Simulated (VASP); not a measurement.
**BaTiO3: NMR shieldings**

Wanted: the shieldings and field gradients at the nuclei of BaTiO3. The cell has space group Pm-3m. The start is a cell from a database of measured crystal structures.

Program: VASP 6.6.1. Level of theory: PBE, no spin polarisation; plane waves and PAW (Ba_sv, Ti_sv, O), in the first sound run; inputs show where later runs differ. Results are calculated unless marked as measured.

## (1) The structure

It takes space group Pm-3m (No. 221, cubic). Conventional cell: a = 4.006 Å, b = 4.006 Å, c = 4.006 Å, α = 90.00°, β = 90.00°, γ = 90.00°. Nearest to Ba lie 12 O at 2.83 Å. Ti has 6 O at 2.00 Å nearest. Nearest to O lie 2 Ti at 2.00 Å and 4 Ba at 2.83 Å. Farther neighbours and most contacts between anions are not listed.

As a file:

```xyz
5
Lattice="4.0060 0.0000 0.0000 0.0000 4.0060 0.0000 0.0000 0.0000 4.0060" Properties=species:S:1:pos:R:3 pbc="T T T"
Ba    2.0030    2.0030    2.0030
Ti    0.0000    0.0000    0.0000
O     0.0000    0.0000    2.0030
O     0.0000    2.0030    0.0000
O     2.0030    0.0000    0.0000
```

## (2) Ground state

A ground-state run shows first whether the cell has a gap, which the response steps need; its size sets how fine their mesh has to be.

The input, INCAR:

```
SYSTEM = BaTiO3
PREC = Accurate
ENCUT = 520
EDIFF = 1E-07
NELM = 100
ISMEAR = 0
SIGMA = 0.01
LREAL = .FALSE.
ALGO = Normal
GGA = PE
NBANDS = 26
LORBIT = 11
LWAVE = .FALSE.
LCHARG = .FALSE.
KPAR = 2
```

The input, POSCAR:

```
BaTiO3
1.0
    4.0060000000      0.0000000000      0.0000000000
    0.0000000000      4.0060000000      0.0000000000
    0.0000000000      0.0000000000      4.0060000000
Ba Ti O
1 1 3
Direct
    0.5000000000      0.5000000000      0.5000000000
    0.0000000000      0.0000000000      0.0000000000
    0.0000000000      0.0000000000      0.5000000000
    0.0000000000      0.5000000000      0.0000000000
    0.5000000000      0.0000000000      0.0000000000
```

The input, KPOINTS:

```
Automatic mesh
0
Gamma
5 5 5
0 0 0
```

The projector-augmented-wave data sets are Ba_sv, Ti_sv and O (PBE family, release 64).

The run is started by

```bash
> mpirun -np 2 vasp_std
```

Log:

```text
[banner, memory and clock lines left out]
running    2 mpi-ranks, on    1 nodes
 distrk:  each k-point on    1 cores,    2 groups
 distr:  one band on    1 cores,    1 groups

 POSCAR found type information on POSCAR BaTiO
 POSCAR found :  3 types and       5 ions
 LDA part: xc-table for (Slater+PW92), standard interpolation
 POSCAR, INCAR and KPOINTS ok, starting setup
 FFT: planning ... GRIDC
 FFT: planning ... GRID_SOFT
 FFT: planning ... GRID
 WAVECAR not read
 entering main loop
       N       E                     dE             d eps       ncg     rms          rms(c)
DAV:   1     0.444268673625E+03    0.44427E+03   -0.20699E+04   520   0.163E+03
DAV:   2    -0.865031870737E+01   -0.45292E+03   -0.43924E+03   626   0.443E+02
DAV:   3    -0.489487089751E+02   -0.40298E+02   -0.40051E+02   608   0.140E+02
DAV:   4    -0.509585839336E+02   -0.20099E+01   -0.20072E+01   800   0.286E+01
DAV:   5    -0.509942458474E+02   -0.35662E-01   -0.35653E-01   694   0.346E+00    0.228E+01
DAV:   6    -0.402084724009E+02    0.10786E+02   -0.66576E+01   794   0.708E+01    0.997E+00
DAV:   7    -0.401182152567E+02    0.90257E-01   -0.10162E+01   646   0.232E+01    0.643E+00
DAV:   8    -0.399490484660E+02    0.16917E+00   -0.94011E-01   614   0.868E+00    0.282E+00
DAV:   9    -0.399858048354E+02   -0.36756E-01   -0.26424E-01   734   0.380E+00    0.135E+00
DAV:  10    -0.399681779089E+02    0.17627E-01   -0.85806E-02   630   0.314E+00    0.451E-01
DAV:  11    -0.399670190254E+02    0.11589E-02   -0.70937E-03   764   0.613E-01    0.686E-02
DAV:  12    -0.399671799955E+02   -0.16097E-03   -0.96076E-04   716   0.212E-01    0.110E-01
DAV:  13    -0.399670118579E+02    0.16814E-03   -0.68327E-04   646   0.266E-01    0.212E-02
DAV:  14    -0.399670141139E+02   -0.22559E-05   -0.31571E-05   656   0.540E-02    0.748E-03
DAV:  15    -0.399670136127E+02    0.50110E-06   -0.51237E-06   710   0.231E-02    0.124E-03
DAV:  16    -0.399670135303E+02    0.82450E-07   -0.20577E-07   480   0.394E-03
   1 F= -.39967014E+02 E0= -.39967014E+02  d E =-.321118E-51
```

Elapsed: 19 s, on 2 MPI ranks of AMD EPYC 7R43, shared host; peak memory 0.27 GiB; 36 s of CPU time.

Lines that name or quote the potential files are left out of all logs, and their timing lines are given in words.

Parts of OUTCAR (step 2):

```text
ion  position               nearest neighbor table
   1  0.500  0.500  0.500-   3 2.83   4 2.83   5 2.83   4 2.83   5 2.83   3 2.83   5 2.83   5 2.83
                             3 2.83   4 2.83   4 2.83   3 2.83   2 3.47   2 3.47   2 3.47   2 3.47
   2  0.000  0.000  0.000-   3 2.00   4 2.00   5 2.00   3 2.00   4 2.00   5 2.00   1 3.47   1 3.47
                             1 3.47   1 3.47   1 3.47   1 3.47   1 3.47   1 3.47
   3  0.000  0.000  0.500-   2 2.00   2 2.00   1 2.83   1 2.83   1 2.83   1 2.83
   4  0.000  0.500  0.000-   2 2.00   2 2.00   1 2.83   1 2.83   1 2.83   1 2.83
   5  0.500  0.000  0.000-   2 2.00   2 2.00   1 2.83   1 2.83   1 2.83   1 2.83

  LATTYP: Found a simple cubic cell.
 ALAT       =     4.0060000000

 Subroutine GETGRP returns: Found 48 space group operations
 (whereof 48 operations were pure point group operations)

The static configuration has the point symmetry O_h .

 Found     10 irreducible k-points:

   k-points           NKPTS =     10   k-points in BZ     NKDIM =     10   number of bands    NBANDS=     26

   dimension x,y,z NGX =    30 NGY =   30 NGZ =   30
   dimension x,y,z NGXF=    60 NGYF=   60 NGZF=   60

   ENCUT  =  520.0 eV  38.22 Ry    6.18 a.u.   7.45  7.45  7.45*2*pi/ulx,y,z

   NELECT =      40.0000    total number of electrons

 k-points in reciprocal lattice and weights: Automatic mesh
   0.00000000  0.00000000  0.00000000       0.008
   0.20000000  0.00000000  0.00000000       0.048
   0.40000000  0.00000000  0.00000000       0.048
   0.20000000  0.20000000  0.00000000       0.096
   0.40000000  0.20000000  0.00000000       0.192
   0.40000000  0.40000000  0.00000000       0.096
   0.20000000  0.20000000  0.20000000       0.064
   0.40000000  0.20000000  0.20000000       0.192
   0.40000000  0.40000000  0.20000000       0.192
   0.40000000  0.40000000  0.40000000       0.064

 average (electrostatic) potential at core
       1 -32.8581       2 -77.0204       3 -69.6801       4 -69.6801       5 -69.6801

 E-fermi :   3.8056

 k-point     1 :       0.0000    0.0000    0.0000
  band No.  band energies     occupation
    ...
     16       2.7284      2.00000
     17       2.7284      2.00000
     18       3.6658      2.00000
     19       3.6658      2.00000
     20       3.6658      2.00000
     21       5.5483      0.00000
     22       5.5483      0.00000
     23       5.5483      0.00000
     24       7.6975      0.00000
     25       7.6975      0.00000
    ...

 k-point     2 :       0.2000    0.0000    0.0000
  band No.  band energies     occupation
    ...
     16       2.3525      2.00000
     17       2.4071      2.00000
     18       2.8488      2.00000
     19       3.4246      2.00000
     20       3.4246      2.00000
     21       5.6010      0.00000
     22       6.2426      0.00000
     23       6.2426      0.00000
     24       7.7002      0.00000
     25       8.5986      0.00000
    ...

 k-point     3 :       0.4000    0.0000    0.0000
  band No.  band energies     occupation
    ...
     16       1.9845      2.00000
     17       2.0226      2.00000
     18       2.0226      2.00000
     19       3.1411      2.00000
     20       3.1411      2.00000
     21       5.6899      0.00000
     22       7.1396      0.00000
     23       7.1396      0.00000
     24       7.7039      0.00000
     25       9.5754      0.00000
    ...

  Total        1.3742052      1.3742052      1.3742052      0.0000000      0.0000000      0.0000000
  in kB       34.2475369     34.2475369     34.2475369      0.0000000      0.0000000      0.0000000
  external PRESSURE =      34.2475369 kB  Pullay stress =       0.0000000 kB

  energy-cutoff  :      520.00
  volume of cell :       64.29
      direct lattice vectors                 reciprocal lattice vectors
     4.006000000  0.000000000  0.000000000     0.249625562  0.000000000  0.000000000
     0.000000000  4.006000000  0.000000000     0.000000000  0.249625562  0.000000000
     0.000000000  0.000000000  4.006000000     0.000000000  0.000000000  0.249625562

 POSITION                                       TOTAL-FORCE (eV/Angst)
 -----------------------------------------------------------------------------------
      2.00300      2.00300      2.00300         0.000000      0.000000      0.000000
      0.00000      0.00000      0.00000         0.000000      0.000000      0.000000
      0.00000      0.00000      2.00300         0.000000      0.000000      0.000000
      0.00000      2.00300      0.00000         0.000000      0.000000      0.000000
      2.00300      0.00000      0.00000         0.000000      0.000000      0.000000
 -----------------------------------------------------------------------------------
    total drift:                               -0.000000     -0.000000      0.000000

  FREE ENERGIE OF THE ION-ELECTRON SYSTEM (eV)
  ---------------------------------------------------
  free  energy   TOTEN  =       -39.9670135303 eV

  energy  without entropy=      -39.9670135303  energy(sigma->0) =      -39.96701353

 total charge
# of ion       s       p       d       tot
------------------------------------------
    1        2.008   5.652   0.329   7.989
    2        2.209   6.268   1.694  10.170
    3        1.564   3.467   0.000   5.031
    4        1.564   3.467   0.000   5.031
    5        1.564   3.467   0.000   5.031
--------------------------------------------------
tot          8.908  22.320   2.023  33.251

[... 3 further parts left out ...]
```

The gap is read on the k-mesh alone, so it is an upper bound where the band edges lie off the mesh. LASPH is off, so gradient terms of the non-spherical density inside the spheres are left out; for open d or f shells this can shift gaps and moments. Harder data sets than Ba_sv exist (the GW ones), and pressures, volumes and forces can shift noticeably with them.

A gap read on the k-mesh alone can miss the band edges.

Numbers from this step:

| Quantity | Value |
| --- | --- |
| free energy (TOTEN) | -39.97 eV |
| Fermi energy | 3.806 eV |
| pressure | 3.425 GPa |
| gap on the k-mesh | 1.848 eV |
| least direct gap on the k-mesh | 1.883 eV |

The cell has a gap of 1.85 eV on this mesh and a pressure of +3.4 GPa, which holds the misfit of the given cell and coordinates with this functional, and any error of cutoff, mesh and data sets. Spin-orbit coupling is left out, which can shift or reorder these edges.

(Continued in part 2 of 5.)

[Lines on the potential files, build, host, timing and source positions are cut from VASP's logs without a mark.]

[Logs are printed without paths, hosts, clocks, repeated set-up lines and the standing remarks that a program may print on its own settings, such as how far it seeks lower states.]

[Hosts, paths, dates, database ids (printed as entryN), source tags and the programs' standing remarks are cut or masked in the printed files.]
